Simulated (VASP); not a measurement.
# AgAu3 (Pm-3m) in VASP: notebook

The runs below take AgAu3 through single point, with PBEsol.

All numbers are computed with VASP 6.6.1; they aren't measurements. Logs are shortened: lines on timing, memory, paths and dates and some standing lists are left out, and cuts for length are marked.

### Step 1. The cell of the first run

The structure is cubic, space group Pm-3m (No. 221). Conventional cell: a = 4.149 Å, b = 4.149 Å, c = 4.149 Å, α = 90.00°, β = 90.00°, γ = 90.00°. Au (site symmetry 4/mmm) has 8 Au at 2.93 Å and 4 Ag at 2.93 Å within 3.9 Å. Ag (site symmetry m-3m) has 12 Au at 2.93 Å within 3.9 Å.

### Step 2. Single point, PBEsol (volume scaled by 1.02)

INCAR reads:

```
SYSTEM = AgAu3
  PREC = Accurate
  ENCUT = 520
  EDIFF = 1E-6
  ISMEAR = -1
  SIGMA = 0.05
  LREAL = .FALSE.
  LASPH = .TRUE.
  NELM = 80
  ALGO = Normal
  ISIF = 2
  LWAVE = .FALSE.
  LCHARG = .TRUE.
  GGA = PS
  LELF = .TRUE.
  LVHAR = .TRUE.
  NBANDS = 30
```

KPOINTS reads:

```
Automatic mesh
0
G
  7 7 7
  0 0 0
```

POSCAR reads:

```
AgAu3
1.0
    4.1489279086      0.0000000000      0.0000000000
    0.0000000000      4.1489279086      0.0000000000
    0.0000000000      0.0000000000      4.1489279086
Au Ag
3 1
Direct
    0.0000000000      0.0000000000      0.5000000000
    0.0000000000      0.5000000000      0.0000000000
    0.5000000000      0.0000000000      0.0000000000
    0.5000000000      0.5000000000      0.5000000000
```

Potentials or basis: VASP PAW PBE potentials, release 64 (Au, Ag).

On the command line:

```console
$ cat potpaw_PBE.64/Au/POTCAR potpaw_PBE.64/Ag/POTCAR > POTCAR
$ mpirun -np 1 vasp_std > vasp.out
```

OUTCAR:

```text
SYSTEM = AgAu3
   PREC = Accurate
   ENCUT = 520
   EDIFF = 1E-6
   ISMEAR = -1
   LREAL = .FALSE.
   LASPH = .TRUE.
   NELM = 80
   ISIF = 2
   GGA = PS

 ion  position               nearest neighbor table
   1  0.000  0.000  0.500-   2 2.93   3 2.93   4 2.93   2 2.93   3 2.93   2 2.93   4 2.93   2 2.93
                             3 2.93   4 2.93   3 2.93   4 2.93
   2  0.000  0.500  0.000-   1 2.93   3 2.93   4 2.93   1 2.93   4 2.93   1 2.93   3 2.93   1 2.93
                             3 2.93   4 2.93   4 2.93   3 2.93
   3  0.500  0.000  0.000-   1 2.93   2 2.93   4 2.93   1 2.93   4 2.93   2 2.93   4 2.93   4 2.93
                             1 2.93   2 2.93   1 2.93   2 2.93
   4  0.500  0.500  0.500-   1 2.93   2 2.93   3 2.93   2 2.93   3 2.93   1 2.93   3 2.93   3 2.93
                             1 2.93   2 2.93   2 2.93   1 2.93

  LATTYP: Found a simple cubic cell.
 ALAT       =     4.1489279086

  Lattice vectors:

 A1 = (   4.1489279086,   0.0000000000,   0.0000000000)
 A2 = (   0.0000000000,   4.1489279086,   0.0000000000)
 A3 = (   0.0000000000,   0.0000000000,   4.1489279086)

Analysis of symmetry for initial positions (statically):
=====================================================================
 Subroutine PRICEL returns:
 Original cell was already a primitive cell.

 Routine SETGRP: Setting up the symmetry group for a
 simple cubic supercell.

 Subroutine GETGRP returns: Found 48 space group operations
 (whereof 48 operations were pure point group operations)
 out of a pool of 48 trial point group operations.

The static configuration has the point symmetry O_h .

Analysis of symmetry for dynamics (positions and initial velocities):
=====================================================================
 Subroutine PRICEL returns:
 Original cell was already a primitive cell.

 Routine SETGRP: Setting up the symmetry group for a
 simple cubic supercell.

 Subroutine GETGRP returns: Found 48 space group operations
 (whereof 48 operations were pure point group operations)
 out of a pool of 48 trial point group operations.

The dynamic configuration has the point symmetry O_h .

 Subroutine INISYM returns: Found 48 space group operations
 (whereof 48 operations are pure point group operations),
 and found     1 'primitive' translations

----------------------------------------------------------------------------------------

                                     Primitive cell

  volume of cell :      71.4180

  direct lattice vectors                    reciprocal lattice vectors
     4.148927909  0.000000000  0.000000000     0.241026121  0.000000000  0.000000000
     0.000000000  4.148927909  0.000000000     0.000000000  0.241026121  0.000000000
     0.000000000  0.000000000  4.148927909     0.000000000  0.000000000  0.241026121

  length of vectors
     4.148927909  4.148927909  4.148927909     0.241026121  0.241026121  0.241026121

  position of ions in fractional coordinates (direct lattice)
     0.000000000  0.000000000  0.500000000
     0.000000000  0.500000000  0.000000000
     0.500000000  0.000000000  0.000000000
     0.500000000  0.500000000  0.500000000

  ion indices of the primitive-cell ions
   primitive index   ion index
                 1           1
                 2           2
                 3           3
                 4           4

----------------------------------------------------------------------------------------

 KPOINTS: Automatic mesh

Automatic generation of k-mesh.
 Grid dimensions read from file:
 generate k-points for:    7    7    7

 Generating k-lattice:

  Cartesian coordinates                     Fractional coordinates (reciprocal lattice)
     0.034432303  0.000000000  0.000000000     0.142857143  0.000000000  0.000000000
     0.000000000  0.034432303  0.000000000     0.000000000  0.142857143  0.000000000
     0.000000000  0.000000000  0.034432303     0.000000000  0.000000000  0.142857143

  Length of vectors
     0.034432303  0.034432303  0.034432303

  Shift w.r.t. Gamma in fractional coordinates (k-lattice)
     0.000000000  0.000000000  0.000000000

 Subroutine IBZKPT returns following result:
 ===========================================

 Found     20 irreducible k-points:

 Following reciprocal coordinates:
            Coordinates               Weight
  0.000000  0.000000  0.000000      1.000000
  0.142857  0.000000  0.000000      6.000000
  0.285714  0.000000  0.000000      6.000000
  0.428571  0.000000  0.000000      6.000000
  0.142857  0.142857  0.000000     12.000000
  0.285714  0.142857  0.000000     24.000000
[... 12 lines left out ...]
  0.428571  0.428571  0.285714     24.000000
  0.428571  0.428571  0.428571      8.000000
   k-points           NKPTS =     20   k-points in BZ     NKDIM =     20   number of bands    NBANDS=     30
   number of dos      NEDOS =    301   number of ions     NIONS =      4
   total plane-waves  NPLWV =  32768
   dimension x,y,z NGX =    32 NGY =   32 NGZ =   32
   dimension x,y,z NGXF=    64 NGYF=   64 NGZF=   64
   ions per type =               3   1
   NGX,Y,Z   is equivalent  to a cutoff of  12.82, 12.82, 12.82 a.u.
   NGXF,Y,Z  is equivalent  to a cutoff of  25.64, 25.64, 25.64 a.u.
 SYSTEM =  AgAu3
   PREC   = accura    normal or accurate (medium, high low for compatibility)
   ISTART =      0    job   : 0-new  1-cont  2-samecut
   ICHARG =      2    charge: 1-file 2-atom 10-const
   ISPIN  =      1    spin polarized calculation?
   LNONCOLLINEAR =      F non collinear calculations
   LSORBIT =      F    spin-orbit coupling
   LASPH  =      T    aspherical Exc in radial PAW
   ENCUT  =  520.0 eV  38.22 Ry    6.18 a.u.   7.71  7.71  7.71*2*pi/ulx,y,z
   NELM   =     80;   NELMIN=  2; NELMDL= -5     # of ELM steps
   EDIFF  = 0.1E-05   stopping-criterion for ELM
   LREAL  =      F    real-space projection
   EDIFFG = 0.1E-04   stopping-criterion for IOM
   NSW    =      0    number of steps for IOM
   IBRION =     -1    ionic relax: 0-MD 1-quasi-New 2-CG
   NFREE  =      0    steps in history (QN), initial steepest desc. (CG)
   ISIF   =      2    stress and relaxation
   ISYM   =      2    0-nonsym 1-usesym 2-fastsym
   POTIM  = 0.5000    time-step for ionic-motion
   TEBEG  =    0.0;   TEEND  =   0.0 temperature during run
   PSTRESS=    0.0 pullay stress
   NELECT =      44.0000    total number of electrons
   NUPDOWN=      -1.0000    fix difference up-down
   EMIN   =  10.00;   EMAX   =-10.00  energy-range for DOS
   EFERMI =   0.00;   METHOD = LEGACY
   ISMEAR =    -1;   SIGMA  =   0.05  broadening in eV -4-tet -1-fermi 0-gaus
   EFERMI_NEDOS =   21; number of points for ismear=-14 and -15
   IALGO  =     38    algorithm
   IMIX   =      4    mixing-type and parameters
     AMIX     =   0.40;   BMIX     =  1.00
     AMIX_MAG =   1.60;   BMIX_MAG =  1.00
  volume/ion in A,a.u.               =      17.85       120.49
  Fermi-wavevector in a.u.,A,eV,Ry     =   1.393017  2.632421 26.402066  1.940497
  Thomas-Fermi vector in A             =   2.516704
   LORBIT       =      0    0 simple, 1 ext, 2 COOP (PROOUT), +10 PAW based schemes
   GGA     = PS    functional components
   LHFCALC =     F    Hartree Fock is set to
   AEXX    =    0.0000 exact exchange contribution
   IVDW    =     0    specifies the selected vdW correction
   LEPSILON=     F    determine dielectric tensor
   LRPA    =     F    only Hartree local field effects (RPA)
 non-spin polarized calculation
  energy-cutoff  :      520.00
  volume of cell :       71.42
 maximum number of plane-waves:      1935
 NGX is ok and might be reduce to    32
   NGX = 15   NGY = 15   NGZ = 15

 number of electron      43.9999997 magnetization

 Free energy of the ion-electron system (eV)
  ---------------------------------------------------
  ext. energy  EPLUGINS =         0.00000000
  ---------------------------------------------------
  free energy    TOTEN  =       -15.14921948 eV

  energy without entropy =      -15.13424008  energy(sigma->0) =      -15.14172978

 E-fermi :   8.1382     XC(G=0): -12.4946

 val. band max:        8.1229960360   @ k =   0.4286   0.4286   0.4286
 cond. band min:       8.1395090507   @ k =   0.2857   0.2857   0.0000
 fundamental gap:      0.0165130147
 Fermi energy:         8.1382130806

 k-point     1 :       0.0000    0.0000    0.0000
  band No.  band energies     occupation
      1      -0.7272      2.00000
      2       1.7871      2.00000
      3       1.8021      2.00000
      4       1.8021      2.00000
      5       2.0389      2.00000
      6       2.0389      2.00000
[... 22 lines left out ...]
     29      18.2066      0.00000
     30      18.2066      0.00000

 k-point     2 :       0.1429    0.0000    0.0000
  band No.  band energies     occupation
      1      -0.5066      2.00000
      2       1.8723      2.00000
      3       1.9232      2.00000
      4       1.9442      2.00000
      5       2.1147      2.00000
      6       2.1549      2.00000
[... 22 lines left out ...]
     29      17.8256      0.00000
     30      17.8392      0.00000

 k-point     3 :       0.2857    0.0000    0.0000
  band No.  band energies     occupation
      1       0.1242      2.00000
      2       2.0225      2.00000
      3       2.2705      2.00000
      4       2.3182      2.00000
      5       2.3322      2.00000
      6       2.5010      2.00000
[... 22 lines left out ...]
     29      17.1586      0.00000
     30      17.6730      0.00000

 k-point     4 :       0.4286    0.0000    0.0000
  band No.  band energies     occupation
      1       0.9974      2.00000
      2       1.9572      2.00000
      3       2.6334      2.00000
      4       2.6582      2.00000
      5       2.7132      2.00000
      6       3.0612      2.00000
[... 484 lines left out ...]
     29      20.7713      0.00000
     30      20.8558      0.00000

 k-point    19 :       0.4286    0.4286    0.2857
  band No.  band energies     occupation
      1       1.6330      2.00000
      2       1.8452      2.00000
      3       1.9289      2.00000
      4       2.1997      2.00000
      5       3.5487      2.00000
      6       3.6214      2.00000
[... 22 lines left out ...]
     29      21.4861      0.00000
     30      22.3523      0.00000

 k-point    20 :       0.4286    0.4286    0.4286
  band No.  band energies     occupation
      1       1.5184      2.00000
      2       1.6257      2.00000
      3       1.6257      2.00000
      4       1.9631      2.00000
      5       3.7109      2.00000
      6       3.7109      2.00000
[... 22 lines left out ...]
     29      22.5560      0.00000
     30      22.6369      0.00000

------------------------ aborting loop because EDIFF is reached ----------------------------------------

  FORCE on cell =-STRESS in cart. coord.  units (eV):
  Direction    XX          YY          ZZ          XY          YZ          ZX
  --------------------------------------------------------------------------------------
  -------------------------------------------------------------------------------------
  Total       -3.5122729     -3.5122729     -3.5122729      0.0000000     -0.0000000     -0.0000000
  in kB      -78.7936399    -78.7936399    -78.7936399      0.0000000     -0.0000000     -0.0000000
  external PRESSURE =     -78.7936399 kB  Pullay stress =       0.0000000 kB

 VOLUME and BASIS-vectors are now :
 -----------------------------------------------------------------------------
  energy-cutoff  :      520.00
  volume of cell :       71.42
      direct lattice vectors                 reciprocal lattice vectors
     4.148927909  0.000000000  0.000000000     0.241026121  0.000000000  0.000000000
     0.000000000  4.148927909  0.000000000     0.000000000  0.241026121  0.000000000
     0.000000000  0.000000000  4.148927909     0.000000000  0.000000000  0.241026121

 POSITION                                       TOTAL-FORCE (eV/Angst)
 -----------------------------------------------------------------------------------
      0.00000      0.00000      2.07446         0.000000      0.000000      0.000000
      0.00000      2.07446      0.00000         0.000000      0.000000      0.000000
      2.07446      0.00000      0.00000         0.000000      0.000000      0.000000
      2.07446      2.07446      2.07446         0.000000      0.000000      0.000000
 -----------------------------------------------------------------------------------
    total drift:                                0.000000      0.000000     -0.000000

  FREE ENERGIE OF THE ION-ELECTRON SYSTEM (eV)
  ---------------------------------------------------
  free  energy   TOTEN  =       -15.1492194811 eV

  energy  without entropy=      -15.1342400770  energy(sigma->0) =      -15.14172978
```

Wall time 38 s (1 thread of AMD EPYC 9R45 (Zen 5), shared host); peak memory 0.16 GiB.

Results:

| Item | Value |
| --- | --- |
| Free energy | -15.1492 eV |
| Pressure | -7.9 GPa |
| Band gap on the k mesh | zero (band 22 reaches 9.50 eV, above the bottom of band 23 at 8.00 eV) |

Caveat: the PAW data sets were made with another functional, which shifts forces and pressure a little; spin-orbit coupling is left out, which moves the levels of the heavy elements.

### Step 3. Single point, PBEsol (volume scaled by 1.04)

INCAR reads:

```
SYSTEM = AgAu3
ALGO = Fast
EDIFF = 1E-6
ENCUT = 520
GGA = PS
ISIF = 2
ISMEAR = -1
LASPH = .True.
LCHARG = .False.
LREAL = .False.
LWAVE = .False.
NBANDS = 30
NELM = 100
PREC = Accurate
SIGMA = 0.05
```

KPOINTS reads:

```
k-points
0
Gamma
  7 7 7
  0 0 0
```

POSCAR reads:

```
AgAu3
1.0
    4.1758697538      0.0000000000      0.0000000000
    0.0000000000      4.1758697538      0.0000000000
    0.0000000000      0.0000000000      4.1758697538
Au Ag
3 1
Direct
    0.0000000000      0.0000000000      0.5000000000
    0.0000000000      0.5000000000      0.0000000000
    0.5000000000      0.0000000000      0.0000000000
    0.5000000000      0.5000000000      0.5000000000
```

Potentials or basis: VASP PAW PBE potentials, release 64 (Au, Ag).

On the command line:

```console
$ cat potpaw_PBE.64/Au/POTCAR potpaw_PBE.64/Ag/POTCAR > POTCAR
$ mpirun -np 1 vasp_std > vasp.out
```

Run time: 40 s. Hardware: 1 thread of AMD EPYC 9R45 (Zen 5), shared host; peak memory 0.15 GiB.

Results (log left out):

```
Free energy            : -15.0724 eV
Pressure               : -9.9 GPa
Band gap on the k mesh : zero (band 22 reaches 9.25 eV, above the bottom of band 23 at 7.69 eV)
```

Levels at points of the mesh, in eV from the Fermi level:
```tsv
k point	band 19	band 20	band 21	band 22	band 23	band 24	band 25	band 26
(0.00, 0.00, 0.00)	-1.51	-1.51	-1.51	1.39	1.39	1.39	5.10	5.10
```

Caveat: the PAW data sets were made with another functional, which shifts forces and pressure a little; spin-orbit coupling is left out, which moves the levels of the heavy elements.
